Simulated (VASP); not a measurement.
# SrAsPt (P6_3/mmc) in VASP: single point with r2SCAN

Aim: the single point of SrAsPt with r2SCAN.

All numbers are computed with VASP 6.6.1; they aren't measurements. Logs are shortened: lines on timing, memory, paths and dates and some standing lists are left out, and cuts for length are marked.

## Step 1: The cell of the first run

Symmetry: P6_3/mmc, No. 194, hexagonal system. Conventional cell: a = 4.261 Å, b = 4.261 Å, c = 9.045 Å, α = 90.00°, β = 90.00°, γ = 120.00°. Sr (site symmetry -3m) has 6 As at 3.34 Å and 6 Pt at 3.34 Å and 8 Sr at 4.26 to 4.52 Å within 4.6 Å. As (site symmetry -6m2) has 3 Pt at 2.46 Å within 3.2 Å. Pt (site symmetry -6m2) has 3 As at 2.46 Å within 3.2 Å.

## Step 2: Single point, r2SCAN

Contents of POSCAR:

```
SrAsPt
1.0
    4.2611036743      0.0000000000      0.0000000000
   -2.1305518371      3.6902240302      0.0000000000
    0.0000000000      0.0000000000      9.0453271036
Sr As Pt
2 2 2
Direct
    0.0000000000      0.0000000000      0.5000000000
    0.0000000000      0.0000000000      0.0000000000
    0.3333333333      0.6666666667      0.7500000000
    0.6666666667      0.3333333333      0.2500000000
    0.3333333333      0.6666666667      0.2500000000
    0.6666666667      0.3333333333      0.7500000000
```

Contents of INCAR.step1:

```
PREC = Accurate ; ENCUT = 520
ISMEAR = 0 ; SIGMA = 0.05
LREAL = False ; LASPH = True
NELM = 100 ; NBANDS = 34
GGA = PE ; ALGO = Normal
EDIFF = 1E-4 ; LWAVE = True
LCHARG = False
```

Contents of INCAR.step2:

```
PREC = Accurate ; ENCUT = 520
EDIFF = 1E-6 ; ISMEAR = 0
SIGMA = 0.05 ; LREAL = False
LASPH = True ; NELM = 100
ALGO = Normal ; ISIF = 2
LWAVE = False ; LCHARG = True
METAGGA = R2SCAN ; LMIXTAU = True
LELF = True ; LVHAR = True
NBANDS = 34 ; ISTART = 1
```

Contents of KPOINTS:

```
Automatic mesh
0
Gamma
  10 10 6
```

Potentials or basis: VASP PAW PBE potentials, release 64 (Sr_sv, As, Pt).

Started as:

```
cat potpaw_PBE.64/Sr_sv/POTCAR potpaw_PBE.64/As/POTCAR potpaw_PBE.64/Pt/POTCAR > POTCAR
cp INCAR.step1 INCAR
mpirun -np 1 vasp_std > vasp.out
cp INCAR.step2 INCAR
mpirun -np 1 vasp_std > vasp.out
```

OUTCAR:

```text
PREC = Accurate
   ENCUT = 520
   EDIFF = 1E-6
   ISMEAR = 0
   LREAL = False
   LASPH = True
   NELM = 100
   ISIF = 2
   METAGGA = R2SCAN
   ISTART = 1

 ion  position               nearest neighbor table
   1  0.000  0.000  0.500-   3 3.34   4 3.34   5 3.34   6 3.34   4 3.34   6 3.34   3 3.34   5 3.34
                             4 3.34   6 3.34   3 3.34   5 3.34   2 4.52   2 4.52
   2  0.000  0.000  0.000-   3 3.34   4 3.34   5 3.34   6 3.34   4 3.34   6 3.34   3 3.34   5 3.34
                             4 3.34   6 3.34   3 3.34   5 3.34   1 4.52   1 4.52
   3  0.333  0.667  0.750-   6 2.46   6 2.46   6 2.46   1 3.34   2 3.34   2 3.34   1 3.34   2 3.34
                             1 3.34
   4  0.667  0.333  0.250-   5 2.46   5 2.46   5 2.46   1 3.34   2 3.34   1 3.34   2 3.34   1 3.34
                             2 3.34
   5  0.333  0.667  0.250-   4 2.46   4 2.46   4 2.46   1 3.34   2 3.34   2 3.34   1 3.34   2 3.34
                             1 3.34
   6  0.667  0.333  0.750-   3 2.46   3 2.46   3 2.46   1 3.34   2 3.34   1 3.34   2 3.34   1 3.34
                             2 3.34

  LATTYP: Found a hexagonal cell.
 ALAT       =     4.2611036743
 C/A-ratio  =     2.1227662585

  Lattice vectors:

 A1 = (   4.2611036743,   0.0000000000,   0.0000000000)
 A2 = (  -2.1305518371,   3.6902240302,   0.0000000000)
 A3 = (   0.0000000000,   0.0000000000,   9.0453271036)

Analysis of symmetry for initial positions (statically):
=====================================================================
 Subroutine PRICEL returns:
 Original cell was already a primitive cell.

 Routine SETGRP: Setting up the symmetry group for a
 hexagonal supercell.

 Subroutine GETGRP returns: Found 24 space group operations
 (whereof 12 operations were pure point group operations)
 out of a pool of 24 trial point group operations.

The static configuration has the point symmetry D_3d.
 The point group associated with its full space group is D_6h.

Analysis of symmetry for dynamics (positions and initial velocities):
=====================================================================
 Subroutine PRICEL returns:
 Original cell was already a primitive cell.

 Routine SETGRP: Setting up the symmetry group for a
 hexagonal supercell.

 Subroutine GETGRP returns: Found 24 space group operations
 (whereof 12 operations were pure point group operations)
 out of a pool of 24 trial point group operations.

The dynamic configuration has the point symmetry D_3d.
 The point group associated with its full space group is D_6h.

 Subroutine INISYM returns: Found 24 space group operations
 (whereof 12 operations are pure point group operations),
 and found     1 'primitive' translations

----------------------------------------------------------------------------------------

                                     Primitive cell

  volume of cell :     142.2326

  direct lattice vectors                    reciprocal lattice vectors
     4.261103674  0.000000000  0.000000000     0.234680983  0.135493129  0.000000000
    -2.130551837  3.690224030  0.000000000     0.000000000  0.270986258  0.000000000
     0.000000000  0.000000000  9.045327104     0.000000000  0.000000000  0.110554321

  length of vectors
     4.261103674  4.261103674  9.045327104     0.270986258  0.270986258  0.110554321

  position of ions in fractional coordinates (direct lattice)
     0.000000000  0.000000000  0.500000000
     0.000000000  0.000000000  0.000000000
     0.333333333  0.666666667  0.750000000
     0.666666667  0.333333333  0.250000000
     0.333333333  0.666666667  0.250000000
     0.666666667  0.333333333  0.750000000

  ion indices of the primitive-cell ions
   primitive index   ion index
                 1           1
                 2           2
                 3           3
                 4           4
                 5           5
                 6           6

----------------------------------------------------------------------------------------

 KPOINTS: Automatic mesh

Automatic generation of k-mesh.
 Grid dimensions read from file:
 generate k-points for:   10   10    6

 Generating k-lattice:

  Cartesian coordinates                     Fractional coordinates (reciprocal lattice)
     0.023468098  0.013549313  0.000000000     0.100000000  0.000000000  0.000000000
     0.000000000  0.027098626  0.000000000     0.000000000  0.100000000  0.000000000
     0.000000000  0.000000000  0.018425720     0.000000000  0.000000000  0.166666667

  Length of vectors
     0.027098626  0.027098626  0.018425720

  Shift w.r.t. Gamma in fractional coordinates (k-lattice)
     0.000000000  0.000000000  0.000000000

 Subroutine IBZKPT returns following result:
 ===========================================

 Found     56 irreducible k-points:

 Following reciprocal coordinates:
            Coordinates               Weight
  0.000000  0.000000  0.000000      1.000000
  0.100000  0.000000  0.000000      6.000000
  0.200000  0.000000  0.000000      6.000000
  0.300000  0.000000  0.000000      6.000000
  0.400000  0.000000  0.000000      6.000000
  0.500000 -0.000000  0.000000      3.000000
[... 16 lines left out ...]
  0.300000  0.100000  0.166667     24.000000
  0.400000  0.100000  0.166667     24.000000
 [... further k-points ...]
   k-points           NKPTS =     56   k-points in BZ     NKDIM =     56   number of bands    NBANDS=     34
   number of dos      NEDOS =    301   number of ions     NIONS =      6
   total plane-waves  NPLWV =  71680
   dimension x,y,z NGX =    32 NGY =   32 NGZ =   70
   dimension x,y,z NGXF=    64 NGYF=   64 NGZF=  140
   ions per type =               2   2   2
   NGX,Y,Z   is equivalent  to a cutoff of  12.48, 12.48, 12.87 a.u.
   NGXF,Y,Z  is equivalent  to a cutoff of  24.97, 24.97, 25.73 a.u.
 SYSTEM =  unknown system
   PREC   = accura    normal or accurate (medium, high low for compatibility)
   ISTART =      1    job   : 0-new  1-cont  2-samecut
   ICHARG =      0    charge: 1-file 2-atom 10-const
   ISPIN  =      1    spin polarized calculation?
   LNONCOLLINEAR =      F non collinear calculations
   LSORBIT =      F    spin-orbit coupling
   LASPH  =      T    aspherical Exc in radial PAW
   ENCUT  =  520.0 eV  38.22 Ry    6.18 a.u.   7.92  7.92 16.82*2*pi/ulx,y,z
   NELM   =    100;   NELMIN=  2; NELMDL=  0     # of ELM steps
   EDIFF  = 0.1E-05   stopping-criterion for ELM
   LREAL  =      F    real-space projection
   EDIFFG = 0.1E-04   stopping-criterion for IOM
   NSW    =      0    number of steps for IOM
   IBRION =     -1    ionic relax: 0-MD 1-quasi-New 2-CG
   NFREE  =      0    steps in history (QN), initial steepest desc. (CG)
   ISIF   =      2    stress and relaxation
   ISYM   =      2    0-nonsym 1-usesym 2-fastsym
   POTIM  = 0.5000    time-step for ionic-motion
   TEBEG  =    0.0;   TEEND  =   0.0 temperature during run
   PSTRESS=    0.0 pullay stress
   NELECT =      50.0000    total number of electrons
   NUPDOWN=      -1.0000    fix difference up-down
   EMIN   =  10.00;   EMAX   =-10.00  energy-range for DOS
   EFERMI =   0.00;   METHOD = LEGACY
   ISMEAR =     0;   SIGMA  =   0.05  broadening in eV -4-tet -1-fermi 0-gaus
   EFERMI_NEDOS =   21; number of points for ismear=-14 and -15
   IALGO  =     38    algorithm
   IMIX   =      4    mixing-type and parameters
     AMIX     =   0.40;   BMIX     =  1.00
     AMIX_MAG =   1.60;   BMIX_MAG =  1.00
  volume/ion in A,a.u.               =      23.71       159.97
  Fermi-wavevector in a.u.,A,eV,Ry     =   1.155398  2.183387 18.163039  1.334946
  Thomas-Fermi vector in A             =   2.292027
   LORBIT       =      0    0 simple, 1 ext, 2 COOP (PROOUT), +10 PAW based schemes
   METAGGA = R2SCAN    functional components
   LHFCALC =     F    Hartree Fock is set to
   AEXX    =    0.0000 exact exchange contribution
   IVDW    =     0    specifies the selected vdW correction
   LEPSILON=     F    determine dielectric tensor
   LRPA    =     F    only Hartree local field effects (RPA)
 non-spin polarized calculation
 Gauss-broadening in eV      SIGMA  =   0.05
  energy-cutoff  :      520.00
  volume of cell :      142.23
 maximum number of plane-waves:      3854
 NGX is ok and might be reduce to    32
   NGX = 15   NGY = 15   NGZ = 33

 number of electron      49.9999998 magnetization

 Free energy of the ion-electron system (eV)
  ---------------------------------------------------
  ext. energy  EPLUGINS =         0.00000000
  ---------------------------------------------------
  free energy    TOTEN  =      -169.57890387 eV

  energy without entropy =     -169.57481068  energy(sigma->0) =     -169.57685728

 E-fermi :   4.8520     XC(G=0): -10.7177

 val. band max:        4.8269483686   @ k =   0.3000   0.2000   0.1667
 cond. band min:       4.8534733714   @ k =   0.4000   0.2000   0.0000
 fundamental gap:      0.0265250028
 Fermi energy:         4.8520451365

 k-point     1 :       0.0000    0.0000    0.0000
  band No.  band energies     occupation
      1     -31.4801      2.00000
      2     -31.4767      2.00000
      3     -13.0406      2.00000
      4     -12.8740      2.00000
      5     -12.8538      2.00000
      6     -12.8538      2.00000
[... 26 lines left out ...]
     33       9.2311      0.00000
     34       9.2311      0.00000

 k-point     2 :       0.1000    0.0000    0.0000
  band No.  band energies     occupation
      1     -31.4790      2.00000
      2     -31.4757      2.00000
      3     -13.0298      2.00000
      4     -12.8756      2.00000
      5     -12.8714      2.00000
      6     -12.8628      2.00000
[... 26 lines left out ...]
     33       9.7677      0.00000
     34       9.8123      0.00000
[... 775 lines left out ...]
     33      10.2214      0.00000
     34      10.8704      0.00000

 k-point    24 :       0.4000    0.1000    0.1667
  band No.  band energies     occupation
      1     -31.4687      2.00000
      2     -31.4666      2.00000
      3     -13.0525      2.00000
      4     -13.0154      2.00000
      5     -12.9251      2.00000
      6     -12.9057      2.00000
[... 26 lines left out ...]
     33      10.8101      0.00000
     34      11.0370      0.00000

 [... further k-points ...]

------------------------ aborting loop because EDIFF is reached ----------------------------------------

  FORCE on cell =-STRESS in cart. coord.  units (eV):
  Direction    XX          YY          ZZ          XY          YZ          ZX
  --------------------------------------------------------------------------------------
  -------------------------------------------------------------------------------------
  Total        0.0833562      0.0833562      0.2102058      0.0000000      0.0000000      0.0000000
  in kB        0.9389644      0.9389644      2.3678605      0.0000000      0.0000000      0.0000000
  external PRESSURE =       1.4152631 kB  Pullay stress =       0.0000000 kB

 VOLUME and BASIS-vectors are now :
 -----------------------------------------------------------------------------
  energy-cutoff  :      520.00
  volume of cell :      142.23
      direct lattice vectors                 reciprocal lattice vectors
     4.261103674  0.000000000  0.000000000     0.234680983  0.135493129  0.000000000
    -2.130551837  3.690224030  0.000000000     0.000000000  0.270986258  0.000000000
     0.000000000  0.000000000  9.045327104     0.000000000  0.000000000  0.110554321

 POSITION                                       TOTAL-FORCE (eV/Angst)
 -----------------------------------------------------------------------------------
      0.00000      0.00000      4.52266         0.000000      0.000000      0.000000
      0.00000      0.00000      0.00000         0.000000      0.000000      0.000000
     -0.00000      2.46015      6.78400        -0.000000      0.000000     -0.000000
      2.13055      1.23007      2.26133         0.000000     -0.000000      0.000000
     -0.00000      2.46015      2.26133        -0.000000      0.000000      0.000000
      2.13055      1.23007      6.78400         0.000000      0.000000     -0.000000
 -----------------------------------------------------------------------------------
    total drift:                                0.000000      0.000000      0.000000

  FREE ENERGIE OF THE ION-ELECTRON SYSTEM (eV)
  ---------------------------------------------------
  free  energy   TOTEN  =      -169.5789038736 eV

  energy  without entropy=     -169.5748106804  energy(sigma->0) =     -169.57685728
```

Run time: 8.1 min. Hardware: 1 thread of Intel Xeon 6975P-C (Granite Rapids), shared host; peak memory 0.45 GiB.

What came out:

- Free energy: -169.5789 eV
- Pressure: 0.1 GPa
- Band gap on the k mesh: zero (bands 25 and 26 overlap by 2.49 eV)

Caveat: the PAW data sets were made with another functional, which shifts forces and pressure a little; spin-orbit coupling is left out, which moves the levels of the heavy elements.

The gap in the log of VASP goes by the Fermi energy; the results here count the filled bands.